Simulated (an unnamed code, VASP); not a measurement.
# SiO2 in two plane-wave programs, part 2 of 2

Aim: how closely do two programs agree when they are given the same cell, functional and k mesh? The two relaxations start from unlike cells of this crystal (the structure described is the unnamed code's start), so only their ends are compared.

VASP 6.6.1 and the unnamed code.

So far: Starting point; VASP: relaxation of cell and atoms, r2SCAN.

## Step 3: unnamed code: relaxation of cell and atoms, r2SCAN

Level of this step: the unnamed code beside VASP: Kohn-Sham DFT, plane waves, r2SCAN (unnamed code).

The unnamed code runs on its PAW soft_1 files.

Its own start cell and the same functional and mesh now go to the unnamed code, which takes its cutoff from its data sets.

The input, input.yaml:

```yaml
crystal:
  lattice:
    - [5.0207017459, 0.0, 0.0]
    - [-2.510350873, 4.3480552568, 0.0]
    - [0.0, 0.0, 5.5092112953]
  atoms:
    - { symbol: Si, position: [0.4764687225, 0.0, 0.6666666667] }
    - { symbol: Si, position: [0.0, 0.4764687225, 0.3333333333] }
    - { symbol: Si, position: [0.5235312775, 0.5235312775, 0.0] }
    - { symbol: O, position: [0.4144326159, 0.2558796782, 0.7944681377] }
    - { symbol: O, position: [0.7441203218, 0.1585529378, 0.4611348044] }
    - { symbol: O, position: [0.8414470622, 0.5855673841, 0.1278014711] }
    - { symbol: O, position: [0.2558796782, 0.4144326159, 0.2055318623] }
    - { symbol: O, position: [0.1585529378, 0.7441203218, 0.5388651956] }
    - { symbol: O, position: [0.5855673841, 0.8414470622, 0.8721985289] }
kpoints:
  mp_grid: { grid: [6, 6, 4] }
hamiltonian:
  xc: r2scan
  pseudopotentials: { kind: paw, paw: { folder: soft_1 } }
scf:
  occupations: { method: fixed }
output:
  forces: true
  stress: true
  eigenvalues: true
relax:
  adjacent_minimum: "off"
  f_tol: 0.001
  max_steps: 60
  cell: { stress_tol: 0.01 }
```

On the command line:

```console
dft run input.yaml --threads 4 --pin off --max-ram 8192MiB --backend cpu --events-out ev --progress --plain --runs-dir out
```

Numbers of over 12 decimals in the logs are rounded to 6 here.

What it wrote:

```text
Engine: dft, x86_64-unknown-linux-gnu
Pseudopotentials: kind: paw
Pseudopotential: Si, paw, valence charge 4, recommended cutoff 500 eV (meta_gga), soft_1/Si.paw
Pseudopotential: O, paw, valence charge 6, recommended cutoff 500 eV (meta_gga), soft_1/O.paw
Functional definition: r2SCAN
  parameter k0 = 0.174
  parameter k1 = 0.065
  parameter a1 = 4.9479
  exchange = r2scan_x(k0 = k0, k1 = k1, a1 = a1)
  correlation = r2scan_c
Crystal: 9 atoms, lattice volume = 120.268 Å³
Basis set: ecut = 500 eV, 3039 PW (Γ), exchange–correlation on 160×160×180 points (64 copies of the dense FFT grid, shifted against one another)
Bands: 33, of which v1, the nominal top of the filled ones, is band 24 counted from 1 (23 counted from 0)
Symmetry: 6 space group operations
Space group: P3221 (ITA 154), of the structure as read, at distance tolerance 4.9e-5 Å
k-points: 24 of 144 (time reversal used)
Non-local potential: Si, projectors of the file, l = 0: 2, l = 1: 2, l = 2: 1
Non-local potential: O, projectors of the file, l = 0: 2, l = 1: 2, l = 2: 1
PAW form: soft (Blöchl's): semilocal exchange-correlation on the pseudo side does not see the compensation charge
PAW frozen core: Si, regenerated for the run's functional (the file was generated under x = pbe(κ = 0.804, μ = 0.219515), c = pbe(β = 0.066725))
PAW frozen core: O, regenerated for the run's functional (the file was generated under x = pbe(κ = 0.804, μ = 0.219515), c = pbe(β = 0.066725))
PAW one-centre angular grid: Si, 302 points (default); XC on 160 Gauss nodes
PAW one-centre angular grid: O, 302 points (default); XC on 160 Gauss nodes
Initial density: superposition of atomic densities (chi_scale 0.1, normalization cell, long waves kept (reshape's long-wave potential 0.02 eV rms))
Initial wavefunctions: pseudopotential atomic-orbital guess
Functional: x = r2scan, c = r2scan; τ floored in thin density (d = 2e-4 eV/Å³)
SCF iter   1: F=—  HF=-5343.778347 eV  |F-HF|=—  |Δ(HF+E_count)|=         —  Δρ=1.25e-1  dr2=1.75e1  dr2_τ=1.97e0  ethr=3.10e-3  ⟨swp⟩=5.0  Hψ=3416  notcnv=0  defer=141
preconditioner: auto → Resta (q_TF=auto, 2.341 Å⁻¹)  ε∞=2.5  [insulator: Δε(μ)=7.547 eV  Ē_g=18.939 eV  n_scr=22 (ndim 8)  ℏωp=23.5 eV  f_vac=0.011  ε∞_Penn≈2.5]
SCF iter   2: F=—  HF=-5339.771895 eV  |F-HF|=—  |Δ(HF+E_count)|=    4.01e0  Δρ=4.28e-2  dr2=1.01e0  dr2_τ=3.73e-1  ethr=3.10e-3  ⟨swp⟩=3.6  Hψ=2071  notcnv=0  defer=133
SCF iter   3: F=—  HF=-5340.163081 eV  |F-HF|=—  |Δ(HF+E_count)|=   3.91e-1  Δρ=2.13e-2  dr2=2.98e-1  dr2_τ=2.13e-2  ethr=2.11e-3  ⟨swp⟩=2.0  Hψ=797  notcnv=0  defer=156
SCF iter   4: F=—  HF=-5340.228101 eV  |F-HF|=—  |Δ(HF+E_count)|=   6.50e-2  Δρ=1.63e-3  dr2=1.99e-3  dr2_τ=2.69e-4  ethr=6.21e-4  ⟨swp⟩=3.7  Hψ=1390  notcnv=0  defer=164
[...]
greatest PAW one-centre occupation: 0.868 electrons in one spin orbital (limit 2), on the O atom at site 6 (counted from 0), in its partial waves of l = 0
relax step  11: F+E_penalty+E_count = -5340.30018842 eV  Δ(F+E_penalty+E_count) = -1.029e-5 eV  max|allowed force component| = 9.555e-5 eV/Å  Δτ_max = 0.0000 Å  P = -0.001 GPa  Ω = 113.544 Å³  stress off target by 7.14e-4 GPa  SCF on the basis re-selected at this cell (its energy is not comparable with the rows above)  (4 SCF iters)
basis re-selected at this cell: Δ(F+E_penalty+E_count) = -1.029e-5 eV, ΔP = -0.000 GPa vs the last step (what re-selecting the basis moved, of the pressure what is left beyond the Pulay correction that the steps carried, after the strain that the cell walked since its last selection, with what the two solves' SCF thresholds leave and, on support functions, any second-order correction that the steps lacked; it is no m [...]
SCF converged after 4 iterations
Free energy (F): -5340.300188 eV
Harris-Foulkes:  -5340.300188 eV  (|F-HF|=1.82e-12)
Internal energy: -5340.300188 eV  (E = F + TS)
E sigma→0 (E₀):  -5340.300188 eV
Fermi energy:    2.014874 eV
--- Per-component energies (eV) ---
  E_band       = -243.014120
  E_kinetic    = 1175.331694
  E_local      = -2931.502231  (includes V_loc(G=0)·N_el)
  E_nonlocal   = 373.919447
  E_hartree    = 1076.254078
  E_xc         = -590.263969
  E_vxc        = -777.987842  (∫ρ·V_xc dr)
  E_paw        = -2550.666384  (= ΣΔE_a)
  E_vpaw       = -283.952269  (= ΣTr[D̂ρ^β])
  E_aug_tail   = 0.001719  (compensation charges beyond the density's cutoff)
  E_vtau       = 48.667151  (kinetic-family band-sum trace: ∫τ·v_τ [+ j·A + Jᵃ·Aᵃ] dr)
  E_ewald      = -1892.953596
  E_core_change = -0.420946  (= ΣΔE_core)
  E_smearing   = -0.000000  (= −TS)
  E_closure    = -0.000000  (closes the sum)
  Σ components = -5340.300188   (vs F -5340.300188, Δ=0.00e0)
--- Forces (eV/Å), atoms counted from 1 ---
  atom   1  Si    -0.00000801    -0.00000000     0.00000000
  atom   2  Si     0.00000401    -0.00000694     0.00000000
  atom   3  Si     0.00000401     0.00000694    -0.00000000
  atom   4  O      0.00008357    -0.00004635     0.00005105
  atom   5  O     -0.00000164     0.00009555     0.00005105
  atom   6  O     -0.00008193    -0.00004920     0.00005105
  atom   7  O     -0.00008193     0.00004920    -0.00005105
  atom   8  O      0.00008357     0.00004635    -0.00005105
  atom   9  O     -0.00000164    -0.00009555    -0.00005105
  max |Σ_I F_I| component: 4.40e-17 eV/Å
--- Stress (GPa, compression-positive) ---
       -0.000418      -0.000000       0.000000
        0.000000      -0.000418       0.000000
        0.000000       0.000000      -0.000714
  P = ⅓ Tr σ = -0.0005 GPa (-0.005 kbar)
--- Band table (eV; the first three rows and the last of 24) ---
  k-point 0: bands = [... 20 lower, 0.9955, 1.2982, 1.7118, 1.7118, 8.6174, 12.1021, 12.1021, 12.6299, ... 5 higher]
  k-point 1: bands = [... 20 lower, 0.9301, 1.4540, 1.7953, 1.9153, 9.2275, 11.9550, 11.9959, 12.0498, ... 5 higher]
  k-point 2: bands = [... 20 lower, 0.7980, 1.7826, 1.7826, 1.9259, 10.6215, 10.6215, 11.7773, 12.6438, ... 5 higher]
  k-point 23: bands = [... 20 lower, 1.0757, 1.2516, 1.4343, 1.4343, 11.9533, 12.5292, 12.5292, 12.9229, ... 5 higher]
--- Relaxed structure (9 steps of the walk, 9 accepted, 2 SCFs on fresh bases) ---
  F+E_penalty+E_count = -5340.30018842 eV   max|allowed force component| = 9.555e-5 eV/Å   (the final SCF, on the basis selected at the relaxed cell)
  cell:  # Å, volume = 113.5435 Å³
    - [4.920062, 2.828882717407091e-11, 0]
    - [-2.460031, 4.260899, 0]
    - [0, 0, 5.416148]
  atoms:
    - { symbol: Si, position: [0.468884, 2.1287424522767985e-19, 0.666667] }
    - { symbol: Si, position: [5.551115123125783e-17, 0.468884, 0.333333] }
    - { symbol: Si, position: [0.531116, 0.531116, 0] }
    - { symbol: O, position: [0.413130, 0.269185, 0.784447] }
    - { symbol: O, position: [0.730815, 0.143945, 0.451114] }
    - { symbol: O, position: [0.856055, 0.586870, 0.117781] }
    - { symbol: O, position: [0.269185, 0.413130, 0.215553] }
    - { symbol: O, position: [0.143945, 0.730815, 0.548886] }
    - { symbol: O, position: [0.586870, 0.856055, 0.882219] }
```

The job ended after 56 s (4 threads of Intel Xeon at 2.70GHz, shared host; peak memory 0.7 GiB).

In the SCF lines HF is the Harris–Foulkes energy and dr2 the Hartree energy of the density residual, in eV; the loop may stop once dr2 is under the threshold and the program's other checks hold. Hψ counts applications of the Hamiltonian.

## Step 4: Comparison

Known differences besides the potentials themselves: VASP keeps PBE cores, the unnamed code makes them for the functional; fixed occupations in the unnamed code, narrow Gaussian smearing in VASP; the cutoff is 500 eV in the unnamed code and 660 eV in VASP; the unnamed code adds a Pulay correction to the stress that steers its cell, VASP none. Total energies have different zeros and are not compared.

The two programs side by side:

| quantity | unnamed code | VASP | difference |
| --- | --- | --- | --- |
| volume (Å³) | 113.54 | 113.43 | +0.10 % |
| edge a after relaxation, in the typed setting (Å) | 4.920 | 4.919 | +0.03 % |
| edge c after relaxation, in the typed setting (Å) | 5.416 | 5.414 | +0.05 % |

## Step 5: Results

```
difference in volume (relaxation of cell and atoms, r2SCAN) : 0.10 %
```

What this shows: The difference in volume is 0.10 % (relaxation of cell and atoms, r2SCAN), within the 1.2 % picked in this series as the mark of a large difference, as far as the stopping tolerances let one tell. Such differences can come from data sets, numerical settings and the points named under the comparisons, not from the functional's error against experiment.

[Lines on the potential files, build, host, timing and source positions are cut from VASP's logs without a mark.]

[Logs are printed without paths, hosts, clocks, repeated set-up lines and the standing remarks that a program may print on its own settings, such as how far it seeks lower states.]

[Hosts, paths, dates, database ids (printed as entryN), source tags and the programs' standing remarks are cut or masked in the printed files.]

[VASP runs that did not converge can be left out without a line of their own.]
